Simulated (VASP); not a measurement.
# Te2AuCl (Cmcm) in VASP: single point with PBEsol

Aim: the single point of Te2AuCl with PBEsol.

Program: VASP 6.6.1. These are calculated values, not measurements. Logs are shortened: lines on timing, memory, paths and dates and some standing lists are left out, and cuts for length are marked.

**1. The cell of the first run**

The structure is orthorhombic, space group Cmcm (No. 63). Conventional cell: a = 3.994 Å, b = 10.592 Å, c = 7.617 Å, α = 90.00°, β = 90.00°, γ = 90.00°. Within 3.5 Å of Te (site symmetry m) lie 3 Au at 2.61 to 3.50 Å and 4 Te at 2.71 to 3.36 Å and 3 Cl at 2.92 to 2.99 Å. Au (site symmetry m2m) has 6 Te at 2.61 to 3.50 Å and 3 Cl at 2.66 to 3.30 Å within 3.5 Å. Cl (site symmetry m2m) has 3 Au at 2.66 to 3.30 Å and 6 Te at 2.92 to 2.99 Å within 3.5 Å.

**2. Single point, PBEsol**

INCAR

```
ALGO = Normal
EDIFF = 1E-7
ENCUT = 520
GGA = PS
ISIF = 2
ISMEAR = -1
LASPH = True
LCHARG = False
LREAL = False
LWAVE = False
NBANDS = 40
NELM = 100
PREC = Accurate
SIGMA = 0.1
```

KPOINTS

```
k-points
0
Gamma
  6 6 2
```

POSCAR

```
Te2AuCl
1.0
    1.9968383414      5.2958418443      0.0000000000
    1.9968383414     -5.2958418443      0.0000000000
    0.0000000000      0.0000000000     -7.6165009031
Te Au Cl
4 2 2
Direct
    0.6261980636      0.3738019364      0.9702881390
    0.3738019364      0.6261980636      0.4702881390
    0.3738019364      0.6261980636      0.0297118610
    0.6261980636      0.3738019364      0.5297118610
    0.1117529734      0.8882470266      0.7500000000
    0.8882470266      0.1117529734      0.2500000000
    0.8603226241      0.1396773759      0.7500000000
    0.1396773759      0.8603226241      0.2500000000
```

Potentials or basis: VASP PAW PBE potentials, release 64 (Te, Au, Cl).

Launch:

```
$ cat potpaw_PBE.64/Te/POTCAR potpaw_PBE.64/Au/POTCAR potpaw_PBE.64/Cl/POTCAR > POTCAR
$ mpirun -np 1 vasp_std > vasp.out
```

OUTCAR:

```text
EDIFF = 1E-7
   ENCUT = 520
   GGA = PS
   ISIF = 2
   ISMEAR = -1
   LASPH = True
   LREAL = False
   NELM = 100
   PREC = Accurate

 ion  position               nearest neighbor table
   1  0.626  0.374  0.970-   5 2.61   5 2.61   3 2.71   8 2.92   8 2.92   7 2.99   3 3.33   3 3.33
                             4 3.36   6 3.50
   2  0.374  0.626  0.470-   6 2.61   6 2.61   4 2.71   7 2.92   7 2.92   8 2.99   4 3.33   4 3.33
                             3 3.36   5 3.50
   3  0.374  0.626  0.030-   6 2.61   6 2.61   1 2.71   7 2.92   7 2.92   8 2.99   1 3.33   1 3.33
                             2 3.36   5 3.50
   4  0.626  0.374  0.530-   5 2.61   5 2.61   2 2.71   8 2.92   8 2.92   7 2.99   2 3.33   2 3.33
                             1 3.36   6 3.50
   5  0.112  0.888  0.750-   1 2.61   4 2.61   1 2.61   4 2.61   7 2.66   3 3.50   2 3.50
   6  0.888  0.112  0.250-   2 2.61   3 2.61   2 2.61   3 2.61   8 2.66   4 3.50   1 3.50
   7  0.860  0.140  0.750-   5 2.66   3 2.92   2 2.92   2 2.92   3 2.92   4 2.99   1 2.99
   8  0.140  0.860  0.250-   6 2.66   4 2.92   1 2.92   1 2.92   4 2.92   3 2.99   2 2.99

  LATTYP: Found a base centered orthorhombic cell.
 ALAT       =     3.9936766828
 B/A-ratio  =     2.6521134608
 C/A-ratio  =     1.9071400887

  Lattice vectors:

 A1 = (   1.9968383414,   5.2958418443,   0.0000000000)
 A2 = (   1.9968383414,  -5.2958418443,   0.0000000000)
 A3 = (   0.0000000000,   0.0000000000,  -7.6165009031)

Analysis of symmetry for initial positions (statically):
=====================================================================
 Subroutine PRICEL returns:
 Original cell was already a primitive cell.

 Routine SETGRP: Setting up the symmetry group for a
 base centered orthorhombic supercell.

 Subroutine GETGRP returns: Found  8 space group operations
 (whereof  4 operations were pure point group operations)
 out of a pool of  8 trial point group operations.

The static configuration has the point symmetry C_2h.
 The point group associated with its full space group is D_2h.

Analysis of symmetry for dynamics (positions and initial velocities):
=====================================================================
 Subroutine PRICEL returns:
 Original cell was already a primitive cell.

 Routine SETGRP: Setting up the symmetry group for a
 base centered orthorhombic supercell.

 Subroutine GETGRP returns: Found  8 space group operations
 (whereof  4 operations were pure point group operations)
 out of a pool of  8 trial point group operations.

The dynamic configuration has the point symmetry C_2h.
 The point group associated with its full space group is D_2h.

 Subroutine INISYM returns: Found  8 space group operations
 (whereof  4 operations are pure point group operations),
 and found     1 'primitive' translations

----------------------------------------------------------------------------------------

                                     Primitive cell

  volume of cell :     161.0881

  direct lattice vectors                    reciprocal lattice vectors
     1.996838341  5.295841844  0.000000000     0.250395833  0.094413696  0.000000000
     1.996838341 -5.295841844  0.000000000     0.250395833 -0.094413696  0.000000000
     0.000000000  0.000000000 -7.616500903     0.000000000  0.000000000 -0.131293886

  length of vectors
     5.659797187  5.659797187  7.616500903     0.267604221  0.267604221  0.131293886

  position of ions in fractional coordinates (direct lattice)
     0.626198064  0.373801936  0.970288139
     0.373801936  0.626198064  0.470288139
     0.373801936  0.626198064  0.029711861
     0.626198064  0.373801936  0.529711861
     0.111752973  0.888247027  0.750000000
     0.888247027  0.111752973  0.250000000
     0.860322624  0.139677376  0.750000000
     0.139677376  0.860322624  0.250000000

  ion indices of the primitive-cell ions
   primitive index   ion index
                 1           1
                 2           2
                 3           3
                 4           4
                 5           5
                 6           6
                 7           7
                 8           8

----------------------------------------------------------------------------------------

 KPOINTS: k-points

Automatic generation of k-mesh.
 Grid dimensions read from file:
 generate k-points for:    6    6    2

 Generating k-lattice:

  Cartesian coordinates                     Fractional coordinates (reciprocal lattice)
     0.041732639  0.015735616  0.000000000     0.166666667  0.000000000  0.000000000
     0.041732639 -0.015735616  0.000000000     0.000000000  0.166666667  0.000000000
     0.000000000  0.000000000 -0.065646943     0.000000000  0.000000000  0.500000000

  Length of vectors
     0.044600704  0.044600704  0.065646943

  Shift w.r.t. Gamma in fractional coordinates (k-lattice)
     0.000000000  0.000000000  0.000000000

 Subroutine IBZKPT returns following result:
 ===========================================

 Found     26 irreducible k-points:

 Following reciprocal coordinates:
            Coordinates               Weight
  0.000000  0.000000  0.000000      1.000000
  0.166667  0.000000  0.000000      4.000000
  0.333333 -0.000000  0.000000      4.000000
  0.500000  0.000000  0.000000      2.000000
  0.166667  0.166667  0.000000      2.000000
  0.333333  0.166667  0.000000      4.000000
[... 16 lines left out ...]
  0.333333  0.333333  0.500000      2.000000
  0.500000  0.333333  0.500000      4.000000
 [... further k-points ...]
   k-points           NKPTS =     26   k-points in BZ     NKDIM =     26   number of bands    NBANDS=     40
   number of dos      NEDOS =    301   number of ions     NIONS =      8
   total plane-waves  NPLWV = 105840
   dimension x,y,z NGX =    42 NGY =   42 NGZ =   60
   dimension x,y,z NGXF=    84 NGYF=   84 NGZF=  120
   ions per type =               4   2   2
   NGX,Y,Z   is equivalent  to a cutoff of  12.34, 12.34, 13.10 a.u.
   NGXF,Y,Z  is equivalent  to a cutoff of  24.67, 24.67, 26.19 a.u.
 SYSTEM =  unknown system
   PREC   = accura    normal or accurate (medium, high low for compatibility)
   ISTART =      0    job   : 0-new  1-cont  2-samecut
   ICHARG =      2    charge: 1-file 2-atom 10-const
   ISPIN  =      1    spin polarized calculation?
   LNONCOLLINEAR =      F non collinear calculations
   LSORBIT =      F    spin-orbit coupling
   LASPH  =      T    aspherical Exc in radial PAW
   ENCUT  =  520.0 eV  38.22 Ry    6.18 a.u.  10.52 10.52 14.16*2*pi/ulx,y,z
   NELM   =    100;   NELMIN=  2; NELMDL= -5     # of ELM steps
   EDIFF  = 0.1E-06   stopping-criterion for ELM
   LREAL  =      F    real-space projection
   EDIFFG = 0.1E-05   stopping-criterion for IOM
   NSW    =      0    number of steps for IOM
   IBRION =     -1    ionic relax: 0-MD 1-quasi-New 2-CG
   NFREE  =      0    steps in history (QN), initial steepest desc. (CG)
   ISIF   =      2    stress and relaxation
   ISYM   =      2    0-nonsym 1-usesym 2-fastsym
   POTIM  = 0.5000    time-step for ionic-motion
   TEBEG  =    0.0;   TEEND  =   0.0 temperature during run
   PSTRESS=    0.0 pullay stress
   NELECT =      60.0000    total number of electrons
   NUPDOWN=      -1.0000    fix difference up-down
   EMIN   =  10.00;   EMAX   =-10.00  energy-range for DOS
   EFERMI =   0.00;   METHOD = LEGACY
   ISMEAR =    -1;   SIGMA  =   0.10  broadening in eV -4-tet -1-fermi 0-gaus
   EFERMI_NEDOS =   21; number of points for ismear=-14 and -15
   IALGO  =     38    algorithm
   IMIX   =      4    mixing-type and parameters
     AMIX     =   0.40;   BMIX     =  1.00
     AMIX_MAG =   1.60;   BMIX_MAG =  1.00
  volume/ion in A,a.u.               =      20.14       135.88
  Fermi-wavevector in a.u.,A,eV,Ry     =   1.177888  2.225886 18.877007  1.387421
  Thomas-Fermi vector in A             =   2.314227
   LORBIT       =      0    0 simple, 1 ext, 2 COOP (PROOUT), +10 PAW based schemes
   GGA     = PS    functional components
   LHFCALC =     F    Hartree Fock is set to
   AEXX    =    0.0000 exact exchange contribution
   IVDW    =     0    specifies the selected vdW correction
   LEPSILON=     F    determine dielectric tensor
   LRPA    =     F    only Hartree local field effects (RPA)
 non-spin polarized calculation
  energy-cutoff  :      520.00
  volume of cell :      161.09
 maximum number of plane-waves:      4365
   NGX = 21   NGY = 21   NGZ = 29

 number of electron      60.0000000 magnetization

 Free energy of the ion-electron system (eV)
  ---------------------------------------------------
  ext. energy  EPLUGINS =         0.00000000
  ---------------------------------------------------
  free energy    TOTEN  =       -25.77059983 eV

  energy without entropy =      -25.74731680  energy(sigma->0) =      -25.75895832

 E-fermi :   9.6862     XC(G=0): -11.3035

 val. band max:        9.6361006792   @ k =   0.5000   0.5000   0.0000
 cond. band min:       9.8957962090   @ k =   0.0000   0.0000   0.0000
 fundamental gap:      0.2596955298
 Fermi energy:         9.6861545129

 k-point     1 :       0.0000    0.0000    0.0000
  band No.  band energies     occupation
      1      -7.2871      2.00000
      2      -6.5667      2.00000
      3      -4.0796      2.00000
      4      -3.8192      2.00000
      5      -2.4144      2.00000
      6      -0.4065      2.00000
[... 32 lines left out ...]
     39      15.3043      0.00000
     40      16.0361      0.00000

 k-point     2 :       0.1667    0.0000    0.0000
  band No.  band energies     occupation
      1      -7.1306      2.00000
      2      -6.5186      2.00000
      3      -3.9596      2.00000
      4      -3.8195      2.00000
      5      -2.2796      2.00000
      6      -0.7470      2.00000
[... 935 lines left out ...]
     39      16.2719      0.00000
     40      16.2729      0.00000

 k-point    24 :       0.5000    0.3333    0.5000
  band No.  band energies     occupation
      1      -6.6833      2.00000
      2      -6.6833      2.00000
      3      -3.9996      2.00000
      4      -3.9996      2.00000
      5      -2.1518      2.00000
      6      -2.1518      2.00000
[... 32 lines left out ...]
     39      15.4008      0.00000
     40      15.4008      0.00000

 [... further k-points ...]

------------------------ aborting loop because EDIFF is reached ----------------------------------------

  FORCE on cell =-STRESS in cart. coord.  units (eV):
  Direction    XX          YY          ZZ          XY          YZ          ZX
  --------------------------------------------------------------------------------------
  -------------------------------------------------------------------------------------
  Total       20.0175696     20.2496476     20.0117516      0.0000000      0.0000000      0.0000000
  in kB      199.0941602    201.4024017    199.0362948      0.0000000      0.0000000      0.0000000
  external PRESSURE =     199.8442856 kB  Pullay stress =       0.0000000 kB

 VOLUME and BASIS-vectors are now :
 -----------------------------------------------------------------------------
  energy-cutoff  :      520.00
  volume of cell :      161.09
      direct lattice vectors                 reciprocal lattice vectors
     1.996838341  5.295841844  0.000000000     0.250395833  0.094413696  0.000000000
     1.996838341 -5.295841844  0.000000000     0.250395833 -0.094413696  0.000000000
     0.000000000  0.000000000 -7.616500903     0.000000000  0.000000000 -0.131293886

 POSITION                                       TOTAL-FORCE (eV/Angst)
 -----------------------------------------------------------------------------------
      1.99684      1.33665     -7.39020         0.000000      0.059326     -0.004536
      1.99684     -1.33665     -3.58195         0.000000     -0.059326     -0.004536
      1.99684     -1.33665     -0.22630         0.000000     -0.059326      0.004536
      1.99684      1.33665     -4.03455         0.000000      0.059326      0.004536
      1.99684     -4.11219     -5.71238         0.000000     -0.005005     -0.000000
      1.99684      4.11219     -1.90413         0.000000      0.005005      0.000000
      1.99684      3.81642     -5.71238         0.000000     -0.007830     -0.000000
      1.99684     -3.81642     -1.90413         0.000000      0.007830     -0.000000
 -----------------------------------------------------------------------------------
    total drift:                                0.000000     -0.000000      0.000000

  FREE ENERGIE OF THE ION-ELECTRON SYSTEM (eV)
  ---------------------------------------------------
  free  energy   TOTEN  =       -25.7705998308 eV

  energy  without entropy=      -25.7473168018  energy(sigma->0) =      -25.75895832
```

Run time: 4.6 min. Hardware: 1 thread of AMD EPYC 7R13, shared host; peak memory 0.37 GiB.

What came out:

| Quantity | Value |
| --- | --- |
| Free energy | -25.7706 eV |
| Pressure | 20.0 GPa |
| Largest force | 0.059 eV/Å |
| Band gap on the k mesh | zero (bands 30 and 31 overlap by 0.26 eV) |

Forces on the atoms (eV/Å):
```
Te   0.000  0.059 -0.005
Te   0.000 -0.059 -0.005
Te   0.000 -0.059  0.005
Te   0.000  0.059  0.005
Au   0.000 -0.005  0.000
Au   0.000  0.005  0.000
Cl   0.000 -0.008  0.000
Cl   0.000  0.008  0.000
```

Caveat: the k points lie up to 0.41 Å⁻¹ apart; the PAW data sets were made with another functional, which shifts forces and pressure a little; spin-orbit coupling is left out, which moves the levels of the heavy elements.
